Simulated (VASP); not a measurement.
ScIr:

```
Sc Ir
1.0
     3.20600    0.00000    0.00000
     0.00000    3.20600    0.00000
     0.00000    0.00000    3.20600
Sc Ir
1 1
Direct
  0.60721 0.51324 0.55060
  0.89279 0.98676 0.94940
```

The cell isn't the ideal one: all atoms moved at random, sigma 0.15 Å a component.

| Property | Result |
| --- | --- |
| Program | VASP 6.6.1 |
| Task | relaxation of the atoms |
| Functional | PBEsol |
| Potentials or basis | VASP PAW PBE potentials, release 64 (Sc_sv, Ir) |
| Cutoff | 520 eV |
| k mesh | 8 × 8 × 8 |
| Occupations | methfessel-paxton, width 0.2 eV |
| Spin | no spin polarisation |

At the start: pressure 29.9 GPa; volume 16.48 Å³/atom.

Task: Where does the relaxation end?

Result: Over 11 steps the energy falls by 1037.0 meV/atom; space group Pm-3m (No. 221, to 0.05 Å).

Step by step:
```
step  energy change (eV)  largest force (eV/Å)  pressure (GPa)
   1              0.0000                6.2648           29.88
   2             -1.8573                1.6700            1.36
   3             -1.8892                1.5906            0.83
   4             -1.8996                1.5459            0.65
   5             -2.0502                0.5323           -2.03
   6             -2.0650                0.3259           -2.30
   7             -2.0650                0.3256           -2.29
   8             -2.0728                0.1140           -2.44
   9             -2.0739                0.0217           -2.48
  10             -2.0739                0.0198           -2.47
  11             -2.0740                0.0061           -2.48
```

Final structure:
```
Sc Ir
1.0
     3.20600    0.00000    0.00000
     0.00000    3.20600    0.00000
     0.00000    0.00000    3.20600
Sc Ir
1 1
Direct
  0.50014 0.49997 0.49994
  0.99986 0.00003 0.00006
```

Caveat: the PAW data sets were made with another functional, which shifts forces and pressure a little.

Run time: the PBEsol relaxation behind this (2 atoms in its input) took 2.8 min of wall time on one MPI rank of Intel Xeon 6975P-C (Granite Rapids). Command: `mpirun -np 1 vasp_std > vasp.out`. The host was shared with other jobs.
